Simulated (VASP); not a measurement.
# LuHg under changes of volume

One of the cells (23.934 Å³/atom); the others are scaled copies at fixed shape and fractional positions:

```xyz
2
Lattice="3.6309 0.0000 0.0000 0.0000 3.6309 0.0000 0.0000 0.0000 3.6309" Properties=species:S:1:pos:R:3 pbc="T T T"
Hg    0.0000    0.0000    0.0000
Lu    1.8154    1.8154    1.8154
```

```yaml
Program: VASP 6.6.1
Functional: PBE
Potentials_or_basis: VASP PAW PBE potentials, release 64 (Hg, Lu)
Cutoff: 520 eV
k_mesh: 7 × 7 × 7
Occupations: fermi-dirac, width 0.05 eV
Spin: no spin polarisation
```

```csv
volume (Å³/atom),energy over the lowest point (meV/atom),pressure (GPa)
22.056,62.81,9.2
22.526,?,?
22.995,21.37,4.9
23.934,2.43,1.5
24.403,0.00,0.0
24.872,1.65,-1.3
```

Problem. What does the run at 22.526 Å³/atom give?

Solution. Energy over the lowest point 38.99 meV/atom; pressure 6.9 GPa.

Worked out: A Birch-Murnaghan fit of order 3 (a polynomial in V^(-2/3)) to the other rows has its minimum at 24.44 Å³/atom with B0 = V·E''(V) = 72 GPa and B' = 4.5. It gives 38.95 meV/atom at 22.526 Å³/atom, against the run's 38.99, and -dE/dV = 7.0 GPa, against 6.9.

Energies are extrapolated to zero smearing.

Time and hardware: 6 timed runs behind this (PBE equation of state; inputs of 2 atoms) took 20 to 28 s of wall time each (median 24 s), on one MPI rank of Intel Xeon Platinum 8488C (Sapphire Rapids). Launch command: `mpirun -np 1 vasp_std > vasp.out`. The hosts were shared with other jobs.
